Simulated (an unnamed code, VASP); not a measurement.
# TaO2 in two plane-wave programs, part 2 of 2

Aim: how closely do two programs agree when they are given the same cell, functional and k mesh? Of the first pair: The structure shown is the start of the unnamed-code relaxation below; VASP solves that cell, so the two are compared at the walk's first step.

VASP 6.6.1 and the unnamed code.

So far: The structure; the unnamed code: relaxation, PBE; VASP: single point, PBE, start cell, pair 1.

## 3. VASP: single point, PBE, start cell, pair 1 (continued)

Level of this step: PBE; plane waves and PAW (Ta_pv, O) (VASP).

Numbers of over 12 decimals in the logs are rounded to 6 here.

From OUTCAR (step 3):

```text
ion  position               nearest neighbor table
   1  0.324  0.324  0.322-   3 1.99   2 1.99   3 2.13   2 2.13   2 2.13   3 2.13
   2  0.000  0.000  0.358-   1 1.99   1 2.13   1 2.13
   3  0.648  0.648  0.285-   1 1.99   1 2.13   1 2.13

  LATTYP: Found a base centered orthorhombic cell.
 ALAT       =     3.2318538651
 B/A-ratio  =     1.6380281192
 C/A-ratio  =     8.6237602824

 Subroutine GETGRP returns: Found  4 space group operations
 (whereof  2 operations were pure point group operations)

The static configuration has the point symmetry C_1h.
 The point group associated with its full space group is C_2h.

 Found     31 irreducible k-points:

   k-points           NKPTS =     31   k-points in BZ     NKDIM =     31   number of bands    NBANDS=     17

   dimension x,y,z NGX =    24 NGY =   24 NGZ =  210
   dimension x,y,z NGXF=    48 NGYF=   48 NGZF=  420

   ENCUT  =  520.0 eV  38.22 Ry    6.18 a.u.   5.77  5.77 51.82*2*pi/ulx,y,z

   NELECT =      23.0000    total number of electrons

 k-points in reciprocal lattice and weights: Automatic mesh
   0.00000000  0.00000000  0.00000000       0.010
   0.10000000 -0.00000000  0.00000000       0.040
   0.20000000 -0.00000000  0.00000000       0.040
   0.30000000  0.00000000  0.00000000       0.040
   0.40000000 -0.00000000  0.00000000       0.040
   0.50000000  0.00000000  0.00000000       0.020
   0.10000000  0.10000000  0.00000000       0.020
   0.20000000  0.10000000  0.00000000       0.040
   0.30000000  0.10000000  0.00000000       0.040
[...]
-0.40000000  0.40000000  0.00000000       0.020
   0.50000000  0.50000000  0.00000000       0.010

 dipolmoment           0.000000      0.000000     -0.000004 electrons x Angstroem

 average (electrostatic) potential at core
       1 -48.0168       2 -80.3276       3 -80.3275

 E-fermi :  -2.8333

 k-point     1 :       0.0000    0.0000    0.0000
  band No.  band energies     occupation
    ...
      9      -7.7002      2.00000
     10      -7.4487      2.00000
     11      -7.2531      2.00000
     12      -3.0323      1.96330
     13      -2.9066      1.62474
     14      -1.5452      0.00000
     15      -0.0311      0.00000
     16       1.0220      0.00000
     17       1.5075      0.00000

 k-point     2 :       0.1000   -0.0000    0.0000
  band No.  band energies     occupation
    ...
      8     -10.5855      2.00000
      9      -7.8870      2.00000
     10      -7.5544      2.00000
     11      -7.4304      2.00000
     12      -2.9454      1.80767
     13      -2.6925      0.11286
     14      -1.3771      0.00000
     15       0.1649      0.00000
     16       0.9391      0.00000
     17       1.7045      0.00000

 k-point     3 :       0.2000   -0.0000    0.0000
  band No.  band energies     occupation
    ...
      8     -10.2429      2.00000
      9      -8.7517      2.00000
     10      -7.7813      2.00000
     11      -7.2459      2.00000
     12      -2.9141      1.66830
     13      -2.1556      0.00000
     14      -1.2093      0.00000
     15       0.5966      0.00000
     16       0.9910      0.00000
     17       2.1628      0.00000

  Total        0.8811077     -1.2881303      1.5274414      2.1111027     -0.8456898     -1.3852638
  in kB        5.9210182     -8.6561986     10.2643620     14.1865489     -5.6830107     -9.3089330
  external PRESSURE =       2.5097272 kB  Pullay stress =       0.0000000 kB

  energy-cutoff  :      520.00
  volume of cell :      238.42
      direct lattice vectors                 reciprocal lattice vectors
     3.101206000  0.000000000  0.000000000     0.322455200 -0.165667484  0.000000000
     1.417203000  2.758444000  0.000000000     0.000000000  0.362523220  0.000000000
     0.000000000  0.000000000 27.870733000     0.000000000  0.000000000  0.035879932

 POSITION                                       TOTAL-FORCE (eV/Angst)
 -----------------------------------------------------------------------------------
      1.46316      0.89325      8.96583         0.000000      0.000000      0.000000
      0.00000      0.00000      9.98352        -0.680911     -0.415690      0.775838
      2.92633      1.78649      7.94815         0.680911      0.415690     -0.775838
 -----------------------------------------------------------------------------------
    total drift:                                0.000762     -0.000105     -0.001621

  FREE ENERGIE OF THE ION-ELECTRON SYSTEM (eV)
  ---------------------------------------------------
  free  energy   TOTEN  =       -28.4429734431 eV

  energy  without entropy=      -28.4146142162  energy(sigma->0) =      -28.42879383

 vacuum level on the upper side and lower side of the slab         1.551         1.551

 total charge
# of ion       s       p       d       tot
------------------------------------------
    1        0.307   6.258   2.222   8.788
    2        1.570   3.477   0.000   5.046
    3        1.570   3.477   0.000   5.046
--------------------------------------------------
tot          3.447  13.212   2.222  18.880

[... 3 further parts left out ...]
```

## 4. Side by side

Known differences besides the potentials themselves: the unnamed code cuts the interaction across the vacuum, VASP repeats the sheet with a dipole correction (LDIPOL); the data sets hold 25 valence electrons in the unnamed code (on its default PAW (the set named soft_2) files) and 23 in VASP; the cutoff is 420 eV in the unnamed code and 520 eV in VASP. Total energies have different zeros and are not compared.

Forces (eV/Å; atoms numbered as in POSCAR):

```csv
atom,"unnamed code x, y, z","VASP x, y, z"
Ta1,"0.000, 0.000, 0.000","0.000, 0.000, 0.000"
O2,"-0.656, -0.401, 0.729","-0.681, -0.416, 0.776"
O3,"0.656, 0.401, -0.729","0.681, 0.416, -0.776"
```

The forces differ by 26 meV/Å r.m.s., which is 5.0 % of the r.m.s. force of 0.525 eV/Å (both taken over all components). Where the cell holds vacuum, a pressure given here is an average over it and none of the material.

## 5. The unnamed code: relaxation, PBE

This run makes the geometry at which the two programs are then compared.

The structure compared here is the end of the unnamed-code relaxation.

This is the run of step 2 again, met here at its other cell.

## 6. VASP: single point, PBE, relaxed cell, pair 2

The same cell, functional, mesh and smearing now go to VASP, with its own data sets.

The input, INCAR:

```
SYSTEM = TaO2
PREC = Accurate
ENCUT = 520
EDIFF = 1E-06
NELM = 120
ISMEAR = -1
SIGMA = 0.05
LREAL = .FALSE.
ALGO = Normal
GGA = PE
NBANDS = 17
LASPH = .TRUE.
LORBIT = 11
LWAVE = .FALSE.
LCHARG = .FALSE.
ISIF = 2
LDIPOL = .TRUE.
IDIPOL = 3
DIPOL = 0.5 0.5 0.322
LVHAR = .TRUE.
GGA_COMPAT = .FALSE.
NELMDL = -8
```

The input, POSCAR:

```
TaO2
1.0
    3.0425904418      0.0740712728      0.0000000000
    1.4563011808      2.6724576743      0.0000000000
    0.0000000000      0.0000000000     27.8707328993
Ta O
1 2
Direct
    0.3238225567      0.3238225567      0.3216934882
    0.9904261197      0.9904261197      0.3618658413
    0.6572189936      0.6572189936      0.2815211351
```

The input, KPOINTS:

```
Automatic mesh
0
Gamma
10 10 1
0 0 0
```

The projector-augmented-wave data sets are Ta_pv and O (PBE family, release 64).

Started as:

```bash
$ mpirun -np 1 vasp_std
```

The log of the run:

```text
[... set-up lines as in an earlier step ...]
 entering main loop
       N       E                     dE             d eps       ncg     rms          rms(c)
DAV:   1     0.171239160220E+03    0.17124E+03   -0.10859E+04  1310   0.998E+02
DAV:   2    -0.109793171838E+02   -0.18222E+03   -0.17714E+03  1419   0.238E+02
DAV:   3    -0.332441587599E+02   -0.22265E+02   -0.22021E+02  1349   0.897E+01
DAV:   4    -0.335951403455E+02   -0.35098E+00   -0.34754E+00  1550   0.124E+01
[...]
DAV:  22    -0.286629164332E+02   -0.38860E-05   -0.12382E-07  1259   0.116E-03    0.205E-04
DAV:  23    -0.286629181885E+02   -0.17553E-05   -0.37417E-08  1180   0.635E-04    0.600E-05
DAV:  24    -0.286629186531E+02   -0.46457E-06   -0.49114E-09  1055   0.294E-04
   1 F= -.28662919E+02 E0= -.28655056E+02  d E =-.157259E-01
```

OUTCAR, selected parts (step 6):

```text
  Total        0.2092278      0.2049492      0.0808964      0.0041639     -0.0011129     -0.0018230
  in kB        1.4990885      1.4684331      0.5796118      0.0298339     -0.0079740     -0.0130617
  external PRESSURE =       1.1823778 kB  Pullay stress =       0.0000000 kB

 POSITION                                       TOTAL-FORCE (eV/Angst)
 -----------------------------------------------------------------------------------
      1.45684      0.88939      8.96583         0.000000      0.000000      0.000000
      4.45582      2.72023     10.08547        -0.000779     -0.000476      0.058843
      2.95676      1.80507      7.84620         0.000779      0.000476     -0.058843
 -----------------------------------------------------------------------------------
    total drift:                                0.000010      0.000006     -0.000025

  FREE ENERGIE OF THE ION-ELECTRON SYSTEM (eV)
  ---------------------------------------------------
  free  energy   TOTEN  =       -28.6629186531 eV

  energy  without entropy=      -28.6471927542  energy(sigma->0) =      -28.65505570

[... 1 part as in an earlier step ...]

[... 2 further parts left out ...]
[key lines of the parts left out:]
E-fermi :  -3.4026
```

## 7. Differences

What differs besides the data sets and the points named for the pairs above, as far as they apply: the data sets hold 25 valence electrons in the unnamed code (on its default PAW (the set named soft_2) files) and 23 in VASP. Total energies have different zeros and are not compared.

Forces (eV/Å; atoms numbered as in POSCAR):

```csv
atom,"unnamed code x, y, z","VASP x, y, z"
Ta1,"0.000, 0.000, 0.000","0.000, 0.000, 0.000"
O2,"-0.001, 0.000, 0.001","-0.001, 0.000, 0.059"
O3,"0.001, 0.000, -0.001","0.001, 0.000, -0.059"
```

The forces differ by 27 meV/Å r.m.s., where the r.m.s. force is 0.001 eV/Å in the unnamed code and 0.028 eV/Å in VASP: the atoms lie near their places of rest in the unnamed code, so a percentage would say little (all taken over all components). Where the cell holds vacuum, a pressure given here is an average over it and none of the material.

## 8. Results

```yaml
r_m_s_force_difference_single_point_pbe_start_cell_pair_1: 5.0 % of the r.m.s. force
r_m_s_force_difference_single_point_pbe_relaxed_cell_pair_2: 27 meV/Å
```

The r.m.s. force difference is 27 meV/Å (single point, PBE, relaxed cell, pair 2), beyond the 12 meV/Å picked in this series as the mark of a large difference. The data sets hold unlike numbers of valence electrons (25 in the unnamed code and 23 in VASP), so part of the differences may come from the potentials. What causes the difference of the single point, PBE, start cell, pair 1 pair stays open here. What causes the difference of the single point, PBE, relaxed cell, pair 2 pair stays open here. How closely two codes agree says nothing of how well the functional describes the real material.

[Lines on the potential files, build, host, timing and source positions are cut from VASP's logs without a mark.]

[Logs are printed without paths, hosts, clocks, repeated set-up lines and the standing remarks that a program may print on its own settings, such as how far it seeks lower states.]

[Hosts, paths, dates, database ids (printed as entryN), source tags and the programs' standing remarks are cut or masked in the printed files.]

[VASP runs that did not converge can be left out without a line of their own.]
